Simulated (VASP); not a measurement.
**LuTl3: single point with LDA**

The system is LuTl3.

```xyz
4
Lattice="4.6880 0.0000 0.0000 0.0000 4.6880 0.0000 0.0000 0.0000 4.6880" Properties=species:S:1:pos:R:3 pbc="T T T"
Lu    0.0000    0.0000    0.0000
Tl    0.0000    2.3440    2.3440
Tl    2.3440    2.3440    0.0000
Tl    2.3440    0.0000    2.3440
```

The cell comes from a database or a generator and needn't be the stable form of this composition.

* Program: VASP 6.6.1
* Task: single point
* Functional: LDA
* Potentials or basis: VASP PAW PBE potentials, release 64 (Lu, Tl_d)
* Cutoff: 520 eV
* k mesh: 7 × 7 × 7
* Occupations: fermi-dirac, width 0.08 eV
* Spin: no spin polarisation

```
Pressure               : -3.6 GPa
Band gap on the k mesh : none (metal or under the smearing width)
```

Levels at points of the mesh, in eV from the Fermi level:
```tsv
k point	band 30	band 31	band 32	band 33	band 34	band 35
(0.00, 0.00, 0.00)	-1.51	-1.51	-1.51	2.31	2.39	2.39
```

Wall time 72 s on 1 thread of Intel(R) Xeon(R) Platinum 8259CL CPU @ 2.50GHz (Skylake/Cascade Lake), on a shared host, peak memory 0.22 GiB.

Caveat: the PAW data sets were made with another functional, which shifts forces and pressure a little. Spin-orbit coupling is left out, which matters for the levels of Lu, Tl.
